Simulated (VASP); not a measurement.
# YNb6Sn6 (P6/mmm) in VASP: single point with RPBE

Aim: the single point of YNb6Sn6 with RPBE.

Program: VASP 6.6.1. These are calculated values, not measurements. Logs are shortened: lines on timing, memory, paths and dates and some standing lists are left out, and cuts for length are marked.

### 1 The cell of the first run

It takes space group P6/mmm (No. 191, hexagonal). Conventional cell: a = 5.750 Å, b = 5.750 Å, c = 9.500 Å, α = 90.00°, β = 90.00°, γ = 120.00°. Within 3.8 Å of Sn (site symmetry -6m2) lie 6 Nb at 2.89 Å and 3 Sn at 3.32 Å and 3 Y at 3.32 Å. Sn (site symmetry -6m2) has 6 Nb at 2.90 Å and 9 Sn at 3.32 to 3.69 Å within 3.8 Å. Within 3.9 Å of Sn (site symmetry 6mm) lie 6 Nb at 2.97 Å and 1 Y at 3.13 Å and 7 Sn at 3.24 to 3.69 Å. Within 3.8 Å of Nb (site symmetry 2mm) lie 4 Nb at 2.87 Å and 6 Sn at 2.89 to 2.97 Å and 2 Y at 3.72 Å. Within 4.1 Å of Y (site symmetry 6/mmm) lie 8 Sn at 3.13 to 3.32 Å and 12 Nb at 3.72 Å.

### 2 Single point, RPBE

Input file INCAR:

```
PREC = Accurate ; ENCUT = 520
EDIFF = 1E-7 ; ISMEAR = -1
SIGMA = 0.05 ; LREAL = F
LASPH = T ; NELM = 60
ALGO = Normal ; ISIF = 2
LWAVE = F ; LCHARG = F
GGA = RP ; NBANDS = 98
```

Input file KPOINTS:

```
regular mesh
0
Gamma
  6 6 4
```

Input file POSCAR:

```
YNb6Sn6
1.0
    5.7498000000      0.0000000000      0.0000000000
   -2.8749000000      4.9794728667      0.0000000000
    0.0000000000      0.0000000000      9.5003000000
Sn Nb Y
6 6 1
Direct
    0.3333333333      0.6666666667      0.5000000000
    0.6666666667      0.3333333333      0.5000000000
    0.3333333333      0.6666666667      0.0000000000
    0.6666666667      0.3333333333      0.0000000000
    0.0000000000      0.0000000000      0.8295400000
    0.0000000000      0.0000000000      0.1704600000
    0.5000000000      0.0000000000      0.7492600000
    0.5000000000      0.5000000000      0.7492600000
    0.0000000000      0.5000000000      0.7492600000
    0.0000000000      0.5000000000      0.2507400000
    0.5000000000      0.5000000000      0.2507400000
    0.5000000000      0.0000000000      0.2507400000
    0.0000000000      0.0000000000      0.5000000000
```

Potentials or basis: VASP PAW PBE potentials, release 64 (Sn_d, Nb_sv, Y_sv).

Command:

```console
$ cat potpaw_PBE.64/Sn_d/POTCAR potpaw_PBE.64/Nb_sv/POTCAR potpaw_PBE.64/Y_sv/POTCAR > POTCAR
$ mpirun -np 1 vasp_std > vasp.out
```

OUTCAR:

```text
PREC = Accurate
   ENCUT = 520
   EDIFF = 1E-7
   ISMEAR = -1
   LREAL = F
   LASPH = T
   NELM = 60
   ISIF = 2
   GGA = RP

 ion  position               nearest neighbor table
   1  0.333  0.667  0.500-   9 2.89  10 2.89   7 2.89  12 2.89  11 2.89   8 2.89  13 3.32   2 3.32
                             2 3.32  13 3.32  13 3.32   2 3.32
   2  0.667  0.333  0.500-   9 2.89  10 2.89   7 2.89  12 2.89  11 2.89   8 2.89   1 3.32  13 3.32
                             1 3.32  13 3.32  13 3.32   1 3.32
   3  0.333  0.667  0.000-   9 2.90  10 2.90   7 2.90  12 2.90  11 2.90   8 2.90   4 3.32   4 3.32
                             4 3.32   6 3.69   5 3.69   6 3.69   5 3.69   6 3.69   5 3.69
   4  0.667  0.333  0.000-   9 2.90  10 2.90   7 2.90  12 2.90  11 2.90   8 2.90   3 3.32   3 3.32
                             3 3.32   6 3.69   5 3.69   5 3.69   6 3.69   5 3.69   6 3.69
   5  0.000  0.000  0.830-   7 2.97   7 2.97   9 2.97   9 2.97   8 2.97   8 2.97  13 3.13   6 3.24
                             3 3.69   4 3.69   4 3.69   3 3.69   3 3.69   4 3.69
   6  0.000  0.000  0.170-  12 2.97  12 2.97  10 2.97  10 2.97  11 2.97  11 2.97  13 3.13   5 3.24
                             3 3.69   4 3.69   4 3.69   3 3.69   3 3.69   4 3.69
   7  0.500  0.000  0.749-   8 2.87   9 2.87   8 2.87   9 2.87   1 2.89   2 2.89   3 2.90   4 2.90
                             5 2.97   5 2.97
   8  0.500  0.500  0.749-   9 2.87   9 2.87   7 2.87   7 2.87   1 2.89   2 2.89   3 2.90   4 2.90
                             5 2.97   5 2.97
   9  0.000  0.500  0.749-   8 2.87   8 2.87   7 2.87   7 2.87   1 2.89   2 2.89   3 2.90   4 2.90
                             5 2.97   5 2.97
  10  0.000  0.500  0.251-  11 2.87  11 2.87  12 2.87  12 2.87   1 2.89   2 2.89   3 2.90   4 2.90
                             6 2.97   6 2.97
  11  0.500  0.500  0.251-  10 2.87  10 2.87  12 2.87  12 2.87   1 2.89   2 2.89   3 2.90   4 2.90
                             6 2.97   6 2.97
  12  0.500  0.000  0.251-  10 2.87  11 2.87  11 2.87  10 2.87   1 2.89   2 2.89   3 2.90   4 2.90
                             6 2.97   6 2.97
  13  0.000  0.000  0.500-   5 3.13   6 3.13   1 3.32   2 3.32   2 3.32   1 3.32   2 3.32   1 3.32

  LATTYP: Found a hexagonal cell.
 ALAT       =     5.7498000000
 C/A-ratio  =     1.6522835577

  Lattice vectors:

 A1 = (   5.7498000000,   0.0000000000,   0.0000000000)
 A2 = (  -2.8749000000,   4.9794728667,   0.0000000000)
 A3 = (   0.0000000000,   0.0000000000,   9.5003000000)

Analysis of symmetry for initial positions (statically):
=====================================================================
 Subroutine PRICEL returns:
 Original cell was already a primitive cell.

 Routine SETGRP: Setting up the symmetry group for a
 hexagonal supercell.

 Subroutine GETGRP returns: Found 24 space group operations
 (whereof 24 operations were pure point group operations)
 out of a pool of 24 trial point group operations.

The static configuration has the point symmetry D_6h.

Analysis of symmetry for dynamics (positions and initial velocities):
=====================================================================
 Subroutine PRICEL returns:
 Original cell was already a primitive cell.

 Routine SETGRP: Setting up the symmetry group for a
 hexagonal supercell.

 Subroutine GETGRP returns: Found 24 space group operations
 (whereof 24 operations were pure point group operations)
 out of a pool of 24 trial point group operations.

The dynamic configuration has the point symmetry D_6h.

 Subroutine INISYM returns: Found 24 space group operations
 (whereof 24 operations are pure point group operations),
 and found     1 'primitive' translations

----------------------------------------------------------------------------------------

                                     Primitive cell

  volume of cell :     272.0028

  direct lattice vectors                    reciprocal lattice vectors
     5.749800000  0.000000000  0.000000000     0.173919093  0.100412235  0.000000000
    -2.874900000  4.979472867  0.000000000     0.000000000  0.200824470  0.000000000
     0.000000000  0.000000000  9.500300000     0.000000000  0.000000000  0.105259834

  length of vectors
     5.749800000  5.749800000  9.500300000     0.200824470  0.200824470  0.105259834

  position of ions in fractional coordinates (direct lattice)
     0.333333333  0.666666667  0.500000000
     0.666666667  0.333333333  0.500000000
     0.333333333  0.666666667  0.000000000
     0.666666667  0.333333333  0.000000000
     0.000000000  0.000000000  0.829540000
     0.000000000  0.000000000  0.170460000
     0.500000000  0.000000000  0.749260000
     0.500000000  0.500000000  0.749260000
     1.000000000  0.500000000  0.749260000
     1.000000000  0.500000000  0.250740000
     0.500000000  0.500000000  0.250740000
     0.500000000  0.000000000  0.250740000
     0.000000000  0.000000000  0.500000000

  ion indices of the primitive-cell ions
   primitive index   ion index
                 1           1
                 2           2
                 3           3
                 4           4
                 5           5
                 6           6
                 7           7
                 8           8
                 9           9
                10          10
                11          11
                12          12
                13          13

----------------------------------------------------------------------------------------

 KPOINTS: regular mesh

Automatic generation of k-mesh.
 Grid dimensions read from file:
 generate k-points for:    6    6    4

 Generating k-lattice:

  Cartesian coordinates                     Fractional coordinates (reciprocal lattice)
     0.028986515  0.016735373  0.000000000     0.166666667  0.000000000  0.000000000
     0.000000000  0.033470745  0.000000000     0.000000000  0.166666667  0.000000000
     0.000000000  0.000000000  0.026314958     0.000000000  0.000000000  0.250000000

  Length of vectors
     0.033470745  0.033470745  0.026314958

  Shift w.r.t. Gamma in fractional coordinates (k-lattice)
     0.000000000  0.000000000  0.000000000

 Subroutine IBZKPT returns following result:
 ===========================================

 Found     21 irreducible k-points:

 Following reciprocal coordinates:
            Coordinates               Weight
  0.000000  0.000000  0.000000      1.000000
  0.166667  0.000000  0.000000      6.000000
  0.333333 -0.000000  0.000000      6.000000
  0.500000 -0.000000  0.000000      3.000000
  0.166667  0.166667  0.000000      6.000000
  0.333333  0.166667  0.000000     12.000000
[... 13 lines left out ...]
  0.333333  0.166667  0.500000     12.000000
  0.333333  0.333333  0.500000      2.000000
   k-points           NKPTS =     21   k-points in BZ     NKDIM =     21   number of bands    NBANDS=     98
   number of dos      NEDOS =    301   number of ions     NIONS =     13
   total plane-waves  NPLWV = 165888
   dimension x,y,z NGX =    48 NGY =   48 NGZ =   72
   dimension x,y,z NGXF=    96 NGYF=   96 NGZF=  144
   ions per type =               6   6   1
   NGX,Y,Z   is equivalent  to a cutoff of  13.88, 13.88, 12.60 a.u.
   NGXF,Y,Z  is equivalent  to a cutoff of  27.76, 27.76, 25.20 a.u.
 SYSTEM =  unknown system
   PREC   = accura    normal or accurate (medium, high low for compatibility)
   ISTART =      0    job   : 0-new  1-cont  2-samecut
   ICHARG =      2    charge: 1-file 2-atom 10-const
   ISPIN  =      1    spin polarized calculation?
   LNONCOLLINEAR =      F non collinear calculations
   LSORBIT =      F    spin-orbit coupling
   LASPH  =      T    aspherical Exc in radial PAW
   ENCUT  =  520.0 eV  38.22 Ry    6.18 a.u.  10.69 10.69 17.66*2*pi/ulx,y,z
   NELM   =     60;   NELMIN=  2; NELMDL= -5     # of ELM steps
   EDIFF  = 0.1E-06   stopping-criterion for ELM
   LREAL  =      F    real-space projection
   EDIFFG = 0.1E-05   stopping-criterion for IOM
   NSW    =      0    number of steps for IOM
   IBRION =     -1    ionic relax: 0-MD 1-quasi-New 2-CG
   NFREE  =      0    steps in history (QN), initial steepest desc. (CG)
   ISIF   =      2    stress and relaxation
   ISYM   =      2    0-nonsym 1-usesym 2-fastsym
   POTIM  = 0.5000    time-step for ionic-motion
   TEBEG  =    0.0;   TEEND  =   0.0 temperature during run
   PSTRESS=    0.0 pullay stress
   NELECT =     173.0000    total number of electrons
   NUPDOWN=      -1.0000    fix difference up-down
   EMIN   =  10.00;   EMAX   =-10.00  energy-range for DOS
   EFERMI =   0.00;   METHOD = LEGACY
   ISMEAR =    -1;   SIGMA  =   0.05  broadening in eV -4-tet -1-fermi 0-gaus
   EFERMI_NEDOS =   21; number of points for ismear=-14 and -15
   IALGO  =     38    algorithm
   IMIX   =      4    mixing-type and parameters
     AMIX     =   0.40;   BMIX     =  1.00
     AMIX_MAG =   1.60;   BMIX_MAG =  1.00
  volume/ion in A,a.u.               =      20.92       141.20
  Fermi-wavevector in a.u.,A,eV,Ry     =   1.407880  2.660508 26.968473  1.982127
  Thomas-Fermi vector in A             =   2.530095
   LORBIT       =      0    0 simple, 1 ext, 2 COOP (PROOUT), +10 PAW based schemes
   GGA     = RP    functional components
   LHFCALC =     F    Hartree Fock is set to
   AEXX    =    0.0000 exact exchange contribution
   IVDW    =     0    specifies the selected vdW correction
   LEPSILON=     F    determine dielectric tensor
   LRPA    =     F    only Hartree local field effects (RPA)
 non-spin polarized calculation
  energy-cutoff  :      520.00
  volume of cell :      272.00
 maximum number of plane-waves:      7367
 NGX is ok and might be reduce to    48
   NGX = 21   NGY = 21   NGZ = 35

 number of electron     173.0000004 magnetization

 Free energy of the ion-electron system (eV)
  ---------------------------------------------------
  ext. energy  EPLUGINS =         0.00000000
  ---------------------------------------------------
  free energy    TOTEN  =       -88.81322691 eV

  energy without entropy =      -88.79192356  energy(sigma->0) =      -88.80257524

 E-fermi :  10.0339     XC(G=0): -11.5285

 val. band max:        9.9907301195   @ k =   0.5000  -0.0000   0.5000
 cond. band min:      10.0536127941   @ k =   0.5000  -0.0000   0.0000
 fundamental gap:      0.0628826746
 Fermi energy:        10.0339393369

 k-point     1 :       0.0000    0.0000    0.0000
  band No.  band energies     occupation
      1     -44.8233      2.00000
      2     -44.8230      2.00000
      3     -44.6755      2.00000
      4     -44.6755      2.00000
      5     -44.6755      2.00000
      6     -44.6755      2.00000
[... 90 lines left out ...]
     97      12.2808      0.00000
     98      12.3316      0.00000

 k-point     2 :       0.1667    0.0000    0.0000
  band No.  band energies     occupation
      1     -44.8147      2.00000
      2     -44.8144      2.00000
      3     -44.6844      2.00000
      4     -44.6844      2.00000
      5     -44.6756      2.00000
      6     -44.6755      2.00000
[... 1908 lines left out ...]
     97      12.1883      0.00000
     98      12.2897      0.00000

 k-point    21 :       0.3333    0.3333    0.5000
  band No.  band energies     occupation
      1     -44.7499      2.00000
      2     -44.7499      2.00000
      3     -44.7499      2.00000
      4     -44.7499      2.00000
      5     -44.6757      2.00000
      6     -44.6757      2.00000
[... 90 lines left out ...]
     97      12.0614      0.00000
     98      12.5005      0.00000

------------------------ aborting loop because EDIFF is reached ----------------------------------------

  FORCE on cell =-STRESS in cart. coord.  units (eV):
  Direction    XX          YY          ZZ          XY          YZ          ZX
  --------------------------------------------------------------------------------------
  -------------------------------------------------------------------------------------
  Total        9.8238905      9.8238905     11.7908254      0.0000000     -0.0000000     -0.0000000
  in kB       57.8656273     57.8656273     69.4514569      0.0000000     -0.0000000     -0.0000000
  external PRESSURE =      61.7275705 kB  Pullay stress =       0.0000000 kB

 VOLUME and BASIS-vectors are now :
 -----------------------------------------------------------------------------
  energy-cutoff  :      520.00
  volume of cell :      272.00
      direct lattice vectors                 reciprocal lattice vectors
     5.749800000  0.000000000  0.000000000     0.173919093  0.100412235  0.000000000
    -2.874900000  4.979472867  0.000000000     0.000000000  0.200824470  0.000000000
     0.000000000  0.000000000  9.500300000     0.000000000  0.000000000  0.105259834

 POSITION                                       TOTAL-FORCE (eV/Angst)
 -----------------------------------------------------------------------------------
     -0.00000      3.31965      4.75015        -0.000000     -0.000000      0.000000
      2.87490      1.65982      4.75015         0.000000      0.000000      0.000000
     -0.00000      3.31965      0.00000        -0.000000     -0.000000      0.000000
      2.87490      1.65982      0.00000        -0.000000      0.000000      0.000000
      0.00000      0.00000      7.88088         0.000000     -0.000000      0.153382
      0.00000      0.00000      1.61942        -0.000000      0.000000     -0.153382
      2.87490      0.00000      7.11819        -0.000000      0.000000     -0.014849
      1.43745      2.48974      7.11819        -0.000000      0.000000     -0.014849
     -1.43745      2.48974      7.11819         0.000000      0.000000     -0.014849
     -1.43745      2.48974      2.38211         0.000000     -0.000000      0.014849
      1.43745      2.48974      2.38211        -0.000000     -0.000000      0.014849
      2.87490      0.00000      2.38211        -0.000000     -0.000000      0.014849
      0.00000      0.00000      4.75015        -0.000000      0.000000      0.000000
 -----------------------------------------------------------------------------------
    total drift:                               -0.000000      0.000000      0.000000

  FREE ENERGIE OF THE ION-ELECTRON SYSTEM (eV)
  ---------------------------------------------------
  free  energy   TOTEN  =       -88.8132269097 eV

  energy  without entropy=      -88.7919235650  energy(sigma->0) =      -88.80257524
```

Run time: 23 min. Hardware: 1 thread of Intel Xeon Platinum 8259CL at 2.50GHz (Skylake/Cascade Lake), shared host; peak memory 0.7 GiB.

Results:

```yaml
Free_energy: -88.8132 eV
Pressure: 6.2 GPa
Largest_force: 0.153 eV/Å
Band_gap_on_the_k_mesh: zero (an odd number of electrons rules out a gap without spin polarisation)
```

Forces on the atoms (eV/Å):
```
Sn   0.000  0.000  0.000
Sn   0.000  0.000  0.000
Sn   0.000  0.000  0.000
Sn   0.000  0.000  0.000
Sn   0.000  0.000  0.153
Sn   0.000  0.000 -0.153
Nb   0.000  0.000 -0.015
Nb   0.000  0.000 -0.015
Nb   0.000  0.000 -0.015
Nb   0.000  0.000  0.015
Nb   0.000  0.000  0.015
Nb   0.000  0.000  0.015
Y    0.000  0.000  0.000
```

Caveat: the cell stands under pressure; the PAW data sets were made with another functional, which shifts forces and pressure a little; spin-orbit coupling is left out, which moves the levels of the heavy elements.

The gap in the log of VASP goes by the Fermi energy; the results here count the filled bands.